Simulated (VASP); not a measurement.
# ZrC: the relaxed cell at several levels, part 2 of 3

Aim: relax ZrC at several levels and hold each cell against experiment. LASPH is on for some levels and off for others; the table marks which. The start is a cell from a database of measured crystal structures.

VASP 6.6.1, plane waves and PAW; the level of theory is named at each step.

Still holding for the runs below: The k-mesh is coarse for a metal.

So far. Step 2 (Relaxation with LDA): It ends with forces that vanish by symmetry and a pressure of -0.06 GPa. The volume lies -2.2 % from that of the database's start, part of which can be the thermal and zero-point expansion of its experiment. The conventional cell has a = 4.648 Å.

The database entry behind the starting cell differs from later determinations by our own check (0.1 to 0.3 % short, probably kX units), so it need not match the best structure at ambient conditions.

### Step 3. Relaxation with PBEsol

This step: PBEsol; plane waves and PAW (Zr_sv, C) (VASP 6.6.1).

PBEsol restores the gradient expansion of exchange and is tuned for the cells of solids.

INCAR

```
SYSTEM = ZrC
PREC = Accurate
ENCUT = 560
EDIFF = 1E-06
NELM = 100
ISMEAR = -1
SIGMA = 0.05
LREAL = .FALSE.
ALGO = Normal
GGA = PS
NBANDS = 14
LORBIT = 11
LWAVE = .FALSE.
LCHARG = .FALSE.
KPAR = 2
IBRION = 2
NSW = 60
ISIF = 3
EDIFFG = -0.01
```

POSCAR

```
ZrC
1.0
    0.0000000000      2.3414000000      2.3414000000
    2.3414000000      0.0000000000      2.3414000000
    2.3414000000      2.3414000000      0.0000000000
Zr C
1 1
Direct
    0.0000000000      0.0000000000      0.0000000000
    0.5000000000      0.5000000000      0.5000000000
```

KPOINTS

```
Automatic mesh
0
Gamma
8 8 8
0 0 0
```

PAW data sets: Zr_sv and C (PBE family, release 64).

Command:

```console
$ mpirun -np 2 vasp_std
```

Numbers of over 12 decimals in the logs are rounded to 6 here.

Log:

```text
[banner, memory and clock lines left out]
running    2 mpi-ranks, on    1 nodes
 distrk:  each k-point on    1 cores,    2 groups
 distr:  one band on    1 cores,    1 groups

 POSCAR found type information on POSCAR ZrC
 POSCAR found :  2 types and       2 ions
 [... a notice as in an earlier step ...]

 LDA part: xc-table for (Slater+PW92), standard interpolation
 POSCAR, INCAR and KPOINTS ok, starting setup
 FFT: planning ... GRIDC
 FFT: planning ... GRID_SOFT
 FFT: planning ... GRID
 WAVECAR not read
 entering main loop
       N       E                     dE             d eps       ncg     rms          rms(c)
DAV:   1     0.105356975043E+03    0.10536E+03   -0.90548E+03   820   0.121E+03
DAV:   2    -0.189674099392E+02   -0.12432E+03   -0.11642E+03  1010   0.309E+02
DAV:   3    -0.236918854240E+02   -0.47245E+01   -0.46794E+01  1192   0.525E+01
DAV:   4    -0.237874756991E+02   -0.95590E-01   -0.95547E-01  1014   0.705E+00
DAV:   5    -0.237888233279E+02   -0.13476E-02   -0.13474E-02  1166   0.697E-01    0.213E+01
DAV:   6    -0.207107255143E+02    0.30781E+01   -0.70861E+00   952   0.233E+01    0.791E+00
DAV:   7    -0.205949166842E+02    0.11581E+00   -0.44977E-01   924   0.574E+00    0.653E+00
DAV:   8    -0.205925643380E+02    0.23523E-02   -0.26500E-01   950   0.405E+00    0.393E+00
DAV:   9    -0.205704103817E+02    0.22154E-01   -0.62897E-02   914   0.178E+00    0.381E-01
DAV:  10    -0.205708667048E+02   -0.45632E-03   -0.20876E-03  1124   0.481E-01    0.456E-01
DAV:  11    -0.205705973676E+02    0.26934E-03   -0.89607E-04   926   0.242E-01    0.497E-02
DAV:  12    -0.205705939766E+02    0.33910E-05   -0.17890E-05  1036   0.308E-02    0.936E-03
DAV:  13    -0.205705935563E+02    0.42025E-06   -0.86545E-07   656   0.718E-03
   1 F= -.20570594E+02 E0= -.20569160E+02  d E =-.205706E+02
 curvature:   0.00 expect dE= 0.000E+00 dE for cont linesearch  0.000E+00
 trial: gam= 0.00000 g(F)=  0.861E-60 g(S)=  0.567E-02 ort = 0.000E+00 (trialstep = 0.100E+01)
 search vector abs. value=  0.567E-02
 bond charge predicted
       N       E                     dE             d eps       ncg     rms          rms(c)
DAV:   1    -0.206086971166E+02   -0.38103E-01   -0.13166E+00   908   0.118E+01    0.271E+00
DAV:   2    -0.205733983734E+02    0.35299E-01   -0.78576E-02   926   0.321E+00    0.760E-01
DAV:   3    -0.205668501379E+02    0.65482E-02   -0.35817E-02  1204   0.139E+00    0.251E-01
DAV:   4    -0.205677093321E+02   -0.85919E-03   -0.11398E-03  1324   0.241E-01    0.213E-01
DAV:   5    -0.205685183503E+02   -0.80902E-03   -0.78491E-04  1292   0.164E-01    0.219E-02
DAV:   6    -0.205685638218E+02   -0.45471E-04   -0.12084E-04  1362   0.803E-02    0.172E-02
DAV:   7    -0.205685678268E+02   -0.40049E-05   -0.48177E-06   866   0.260E-02    0.329E-03
DAV:   8    -0.205685678737E+02   -0.46919E-07   -0.12604E-07   562   0.371E-03
   2 F= -.20568568E+02 E0= -.20567140E+02  d E =0.202568E-02
 trial-energy change:    0.002026  1 .order    0.002072   -0.005666    0.009809
 step:   0.3703(harm=  0.3661)  dis= 0.00000  next Energy=   -20.571645 (dE=-0.105E-02)
 bond charge predicted
       N       E                     dE             d eps       ncg     rms          rms(c)
DAV:   1    -0.205873117545E+02   -0.18744E-01   -0.51912E-01   890   0.746E+00    0.169E+00
DAV:   2    -0.205737051409E+02    0.13607E-01   -0.33473E-02   944   0.209E+00    0.480E-01
DAV:   3    -0.205710263481E+02    0.26788E-02   -0.13261E-02  1204   0.848E-01    0.139E-01
DAV:   4    -0.205713400109E+02   -0.31366E-03   -0.54157E-04  1320   0.168E-01    0.135E-01
DAV:   5    -0.205716198140E+02   -0.27980E-03   -0.20992E-04  1324   0.895E-02    0.204E-02
DAV:   6    -0.205716521990E+02   -0.32385E-04   -0.87808E-05  1350   0.610E-02    0.114E-02
DAV:   7    -0.205716522563E+02   -0.57328E-07   -0.18956E-06   808   0.155E-02
   3 F= -.20571652E+02 E0= -.20570221E+02  d E =-.105870E-02
 curvature:  -0.18 expect dE=-0.462E-10 dE for cont linesearch -0.462E-10
 trial: gam= 0.00000 g(F)=  0.137E-60 g(S)=  0.252E-09 ort =-0.120E-05 (trialstep = 0.874E+00)
 search vector abs. value=  0.352E-09
 reached required accuracy - stopping structural energy minimisation
```

Run time: 21 s. Hardware: 2 MPI ranks of AMD EPYC 7R43, shared host; peak memory 0.27 GiB.

From OUTCAR (step 3):

```text
The static configuration has the point symmetry O_h .

 Found     29 irreducible k-points:

   NELECT =      16.0000    total number of electrons

 E-fermi :   9.6644

 k-point     1 :       0.0000    0.0000    0.0000
  band No.  band energies     occupation
      1     -38.1928      2.00000
      2     -15.9211      2.00000
      3     -15.9211      2.00000
      4     -15.9211      2.00000
      5      -1.6352      2.00000
      6      10.6688      0.00000
      7      10.6688      0.00000
      8      10.6688      0.00000
      9      10.7712      0.00000
     10      10.7712      0.00000
    ...

 k-point     2 :       0.1250    0.0000    0.0000
  band No.  band energies     occupation
    ...
      4     -15.9338      2.00000
      5      -1.2725      2.00000
      6       8.9256      2.00000
      7       9.3065      1.99845
      8       9.3065      1.99845
      9      11.2928      0.00000
     10      11.2928      0.00000
     11      11.7788      0.00000
     12      14.1633      0.00000
     13      14.1633      0.00000
    ...

  Total        0.0000590      0.0000590      0.0000590      0.0000000     -0.0000000     -0.0000000
  in kB        0.0037116      0.0037116      0.0037116      0.0000000     -0.0000000     -0.0000000
  external PRESSURE =       0.0037116 kB  Pullay stress =       0.0000000 kB

  energy-cutoff  :      560.00
  volume of cell :       25.48
      direct lattice vectors                 reciprocal lattice vectors
     0.000000000  2.335548237  2.335548237    -0.214082498  0.214082498  0.214082498
     2.335548237  0.000000000  2.335548237     0.214082498 -0.214082498  0.214082498
     2.335548237  2.335548237 -0.000000000     0.214082498  0.214082498 -0.214082498

 POSITION                                       TOTAL-FORCE (eV/Angst)
 -----------------------------------------------------------------------------------
      0.00000      0.00000      0.00000        -0.000000     -0.000000     -0.000000
      2.33555      2.33555      2.33555         0.000000      0.000000      0.000000
 -----------------------------------------------------------------------------------
    total drift:                                0.000000      0.000000      0.000000

  FREE ENERGIE OF THE ION-ELECTRON SYSTEM (eV)
  ---------------------------------------------------
  free  energy   TOTEN  =       -20.5716522563 eV

  energy  without entropy=      -20.5687894185  energy(sigma->0) =      -20.57022084

 total charge
# of ion       s       p       d       tot
------------------------------------------
    1        2.180   6.045   1.665   9.891
    2        0.881   1.472   0.000   2.353
--------------------------------------------------
tot          3.061   7.517   1.665  12.244

[... 8 parts as in an earlier step ...]

[... 5 further parts left out ...]
```

CONTCAR:

```
ZrC
   1.00000000000000
     0.0000000000000000    2.3355482371851823    2.3355482371851823
     2.3355482371851823    0.0000000000000000    2.3355482371851823
     2.3355482371851823    2.3355482371851823   -0.0000000000000000
  Zr              C
     1     1
Direct
     0.0000000000000000    0.0000000000000000    0.0000000000000000
     0.5000000000000000    0.5000000000000000    0.5000000000000000
```

The PAW data sets were made with PBE, which is usual practice but a small mismatch for other functionals.

Step by step:

| step | energy less that of the first step (eV) | largest force (eV/Å) | pressure (GPa) | volume (Å³) |
| --- | --- | --- | --- | --- |
| 1 | 0.0000 | 0.0000 | -1.75 | 25.67 |
| 2 | 0.0020 | 0.0000 | 3.09 | 25.16 |
| 3 | -0.0011 | 0.0000 | 0.00 | 25.48 |

```
conventional cell, symmetrised  before  after  change
                         a (Å)   4.683  4.671  -0.2 %
                         b (Å)   4.683  4.671  -0.2 %
                         c (Å)   4.683  4.671  -0.2 %
              volume (Å³/atom)   12.84  12.74  -0.7 %
```

The relaxed structure:

```cif
data_structure
_symmetry_space_group_name_H-M 'P 1'
_symmetry_Int_Tables_number 1
_cell_length_a 3.3030
_cell_length_b 3.3030
_cell_length_c 3.3030
_cell_angle_alpha 60.000
_cell_angle_beta 60.000
_cell_angle_gamma 60.000
_cell_volume 25.48
loop_
_atom_site_label
_atom_site_type_symbol
_atom_site_fract_x
_atom_site_fract_y
_atom_site_fract_z
_atom_site_occupancy
Zr1 Zr 0.00000 0.00000 0.00000 1
C2 C 0.50000 0.50000 0.50000 1
```

Numbers from this step:

| Item | Value |
| --- | --- |
| free energy (TOTEN) | -20.57 eV |
| energy at zero smearing | -20.57 eV |
| Fermi energy | 9.664 eV |
| pressure | 3.71e-4 GPa |
| SCF cycles over all ionic steps | 28 |

It ends at 12.74 Å³/atom, -0.7 % from the start, with 0.00 GPa left. The conventional cell has a = 4.671 Å.

### Step 4. Relaxation with PBE

This step: PBE; plane waves and PAW (Zr_sv, C) (VASP 6.6.1).

PBE, the usual starting point, adds the gradient of the density.

Changes to INCAR since step 3:

```diff
@@ -9,3 +9,3 @@
 ALGO = Normal
-GGA = PS
+GGA = PE
 NBANDS = 14
```

POSCAR is that of step 3.

KPOINTS is that of step 3.

Command:

```console
$ mpirun -np 2 vasp_std
```

Log:

```text
[banner, memory and clock lines left out]
running    2 mpi-ranks, on    1 nodes
[...]
LDA part: xc-table for (Slater+PW92), standard interpolation
 POSCAR, INCAR and KPOINTS ok, starting setup
[...]
entering main loop
       N       E                     dE             d eps       ncg     rms          rms(c)
DAV:   1     0.106927590054E+03    0.10693E+03   -0.90680E+03   820   0.121E+03
DAV:   2    -0.180496225753E+02   -0.12498E+03   -0.11698E+03  1016   0.309E+02
DAV:   3    -0.228052469448E+02   -0.47556E+01   -0.47109E+01  1172   0.528E+01
DAV:   4    -0.229068905460E+02   -0.10164E+00   -0.10160E+00  1016   0.728E+00
[...]
DAV:  12    -0.194546942503E+02    0.40112E-05   -0.17266E-05   970   0.319E-02    0.135E-02
DAV:  13    -0.194546931075E+02    0.11428E-05   -0.14461E-06   832   0.861E-03    0.266E-03
DAV:  14    -0.194546930701E+02    0.37474E-07   -0.71205E-08   484   0.223E-03
   1 F= -.19454693E+02 E0= -.19453264E+02  d E =-.194547E+02
[...]
DAV:   9    -0.194457009604E+02    0.23489E-06   -0.13270E-07   478   0.328E-03
   2 F= -.19445701E+02 E0= -.19444243E+02  d E =0.899211E-02
 trial-energy change:    0.008992  1 .order    0.008405   -0.029738    0.046547
 step:   0.3790(harm=  0.3898)  dis= 0.00000  next Energy=   -19.460296 (dE=-0.560E-02)
[...]
N       E                     dE             d eps       ncg     rms          rms(c)
DAV:   1    -0.195399878155E+02   -0.94287E-01   -0.25982E+00   902   0.164E+01    0.354E+00
DAV:   2    -0.194698421574E+02    0.70146E-01   -0.14848E-01   932   0.440E+00    0.100E+00
DAV:   3    -0.194569650504E+02    0.12877E-01   -0.68669E-02  1208   0.190E+00    0.323E-01
DAV:   4    -0.194585616796E+02   -0.15966E-02   -0.25284E-03  1352   0.359E-01    0.302E-01
DAV:   5    -0.194600795384E+02   -0.15179E-02   -0.12045E-03  1312   0.202E-01    0.351E-02
DAV:   6    -0.194602182706E+02   -0.13873E-03   -0.35141E-04  1374   0.127E-01    0.250E-02
DAV:   7    -0.194602258635E+02   -0.75929E-05   -0.99696E-06   848   0.364E-02    0.408E-03
DAV:   8    -0.194602263336E+02   -0.47006E-06   -0.25656E-07   586   0.548E-03
   3 F= -.19460226E+02 E0= -.19458788E+02  d E =-.553326E-02
[...]
reached required accuracy - stopping structural energy minimisation
```

The job ended after 21 s (2 MPI ranks; peak memory 0.26 GiB; 41 s of CPU time).

Parts of OUTCAR (step 4):

```text
  Total       -0.0053130     -0.0053130     -0.0053130      0.0000000      0.0000000      0.0000000
  in kB       -0.3258202     -0.3258202     -0.3258202      0.0000000      0.0000000      0.0000000
  external PRESSURE =      -0.3258202 kB  Pullay stress =       0.0000000 kB

 POSITION                                       TOTAL-FORCE (eV/Angst)
 -----------------------------------------------------------------------------------
      0.00000      0.00000      0.00000         0.000000     -0.000000      0.000000
      2.35512      2.35512      2.35512         0.000000      0.000000     -0.000000
 -----------------------------------------------------------------------------------
    total drift:                                0.000000      0.000000      0.000000

  FREE ENERGIE OF THE ION-ELECTRON SYSTEM (eV)
  ---------------------------------------------------
  free  energy   TOTEN  =       -19.4602263336 eV

  energy  without entropy=      -19.4573490586  energy(sigma->0) =      -19.45878770

[... 2 parts as in an earlier step ...]

[... 2 further parts left out ...]
[key lines of the parts left out:]
E-fermi :   9.4960
```

The steps of the relaxation:

```csv
step,energy less that of the first step (eV),largest force (eV/Å),pressure (GPa),volume (Å³)
1,0.0000,0.0000,4.00,25.67
2,0.0090,0.0000,-5.98,26.88
3,-0.0055,0.0000,-0.03,26.13
```

```csv
"conventional cell, symmetrised",before,after,change
a (Å),4.683,4.710,+0.6 %
b (Å),4.683,4.710,+0.6 %
c (Å),4.683,4.710,+0.6 %
volume (Å³/atom),12.84,13.06,+1.8 %
```

Final coordinates:

```xyz
2
Lattice="0.0000 2.3551 2.3551 2.3551 0.0000 2.3551 2.3551 2.3551 0.0000" Properties=species:S:1:pos:R:3 pbc="T T T"
Zr    0.0000    0.0000    0.0000
C     2.3551    2.3551    2.3551
```

It ends at 13.06 Å³/atom, +1.8 % from the start, with -0.03 GPa left. The conventional cell has a = 4.710 Å.

### Step 5. Relaxation with r2SCAN

This step: r2SCAN; plane waves and PAW (Zr_sv, C) (VASP 6.6.1).

r2SCAN adds the kinetic-energy density, costs more than a GGA and is run with LASPH.

Changes to INCAR since step 4:

```diff
@@ -9,3 +9,4 @@
 ALGO = Normal
-GGA = PE
+METAGGA = R2SCAN
+LASPH = .TRUE.
 NBANDS = 14
```

POSCAR is that of step 4.

KPOINTS is that of step 4.

Command:

```console
$ mpirun -np 2 vasp_std
```

Log:

```text
[banner, memory and clock lines left out]
running    2 mpi-ranks, on    1 nodes
[...]
[... a notice as in an earlier step ...]

 LDA part: xc-table for (None), standard interpolation
 POSCAR, INCAR and KPOINTS ok, starting setup
[...]
entering main loop
       N       E                     dE             d eps       ncg     rms          rms(c)
DAV:   1     0.892843558191E+02    0.89284E+02   -0.92624E+03   820   0.124E+03
DAV:   2    -0.388954201903E+02   -0.12818E+03   -0.12004E+03  1016   0.319E+02
DAV:   3    -0.442248713639E+02   -0.53295E+01   -0.52665E+01  1268   0.550E+01
DAV:   4    -0.443316228430E+02   -0.10675E+00   -0.10648E+00   954   0.746E+00
[...]
DAV:  11    -0.347156524807E+02   -0.47271E-04   -0.26249E-04  1150   0.154E-01    0.398E-02
DAV:  12    -0.347156435820E+02    0.88987E-05   -0.11908E-05   950   0.410E-02    0.237E-02
DAV:  13    -0.347156429753E+02    0.60663E-06   -0.45722E-06   992   0.223E-02
   1 F= -.34715643E+02 E0= -.34714274E+02  d E =-.347156E+02
[...]
2 F= -.34702668E+02 E0= -.34701303E+02  d E =0.129748E-01
 trial-energy change:    0.012975  1 .order    0.012168   -0.037680    0.062016
 step:   0.3667(harm=  0.3780)  dis= 0.00000  next Energy=   -34.722511 (dE=-0.687E-02)
[...]
N       E                     dE             d eps       ncg     rms          rms(c)
DAV:   1    -0.348053169663E+02   -0.10265E+00   -0.32892E+00   896   0.191E+01    0.371E+00
DAV:   2    -0.347353887426E+02    0.69928E-01   -0.19928E-01   932   0.514E+00    0.111E+00
DAV:   3    -0.347196294646E+02    0.15759E-01   -0.76156E-02  1144   0.226E+00    0.449E-01
DAV:   4    -0.347212219904E+02   -0.15925E-02   -0.17822E-03  1054   0.390E-01    0.183E-01
DAV:   5    -0.347219966091E+02   -0.77462E-03   -0.13523E-03  1276   0.234E-01    0.153E-01
DAV:   6    -0.347224273240E+02   -0.43071E-03   -0.50036E-04  1242   0.126E-01    0.233E-02
DAV:   7    -0.347224253095E+02    0.20145E-05   -0.13807E-05   966   0.353E-02    0.103E-02
DAV:   8    -0.347224263356E+02   -0.10261E-05   -0.11157E-06   608   0.126E-02    0.210E-03
DAV:   9    -0.347224258311E+02    0.50453E-06   -0.19008E-07   454   0.493E-03
   3 F= -.34722426E+02 E0= -.34721049E+02  d E =-.678286E-02
[...]
reached required accuracy - stopping structural energy minimisation
```

The job ended after 1.7 min (2 MPI ranks; peak memory 0.28 GiB; 3.4 min of CPU time).

OUTCAR, selected parts (step 5):

```text
  Total       -0.0040189     -0.0040189     -0.0040189      0.0000000     -0.0000000      0.0000000
  in kB       -0.2460768     -0.2460768     -0.2460768      0.0000000     -0.0000000      0.0000000
  external PRESSURE =      -0.2460768 kB  Pullay stress =       0.0000000 kB

 POSITION                                       TOTAL-FORCE (eV/Angst)
 -----------------------------------------------------------------------------------
      0.00000      0.00000      0.00000        -0.000000     -0.000000      0.000000
      2.35634      2.35634      2.35634         0.000000      0.000000     -0.000000
 -----------------------------------------------------------------------------------
    total drift:                                0.000000      0.000000      0.000000

  FREE ENERGIE OF THE ION-ELECTRON SYSTEM (eV)
  ---------------------------------------------------
  free  energy   TOTEN  =       -34.7224258311 eV

  energy  without entropy=      -34.7196725265  energy(sigma->0) =      -34.72104918

[... 2 parts as in an earlier step ...]

[... 2 further parts left out ...]
[key lines of the parts left out:]
E-fermi :   9.5003
```

The steps of the relaxation:

```
step  energy less that of the first step (eV)  largest force (eV/Å)  pressure (GPa)  volume (Å³)
   1                                   0.0000                0.0000            4.50        25.67
   2                                   0.0130                0.0000           -7.04        27.04
   3                                  -0.0068                0.0000           -0.02        26.17
```

```csv
"conventional cell, symmetrised",before,after,change
a (Å),4.683,4.713,+0.6 %
b (Å),4.683,4.713,+0.6 %
c (Å),4.683,4.713,+0.6 %
volume (Å³/atom),12.84,13.08,+1.9 %
```

Final coordinates:

```cif
data_structure
_symmetry_space_group_name_H-M 'P 1'
_symmetry_Int_Tables_number 1
_cell_length_a 3.3324
_cell_length_b 3.3324
_cell_length_c 3.3324
_cell_angle_alpha 60.000
_cell_angle_beta 60.000
_cell_angle_gamma 60.000
_cell_volume 26.17
loop_
_atom_site_label
_atom_site_type_symbol
_atom_site_fract_x
_atom_site_fract_y
_atom_site_fract_z
_atom_site_occupancy
Zr1 Zr 0.00000 0.00000 0.00000 1
C2 C 0.50000 0.50000 0.50000 1
```

It ends at 13.08 Å³/atom, +1.9 % from the start, with -0.02 GPa left. The conventional cell has a = 4.713 Å.

[end of part 2 of 3]

[Lines on the potential files, build, host, timing and source positions are cut from VASP's logs without a mark.]

[Logs are printed without paths, hosts, clocks, repeated set-up lines and the standing remarks that a program may print on its own settings, such as how far it seeks lower states.]

[Hosts, paths, dates, database ids (printed as entryN), source tags and the programs' standing remarks are cut or masked in the printed files.]

[A measured line is paired with the nearest computed mode of its activity, which favours agreement.]

[In band tables of VASP the shares of atoms and orbitals are scaled to a sum of 1 inside the atoms' spheres.]
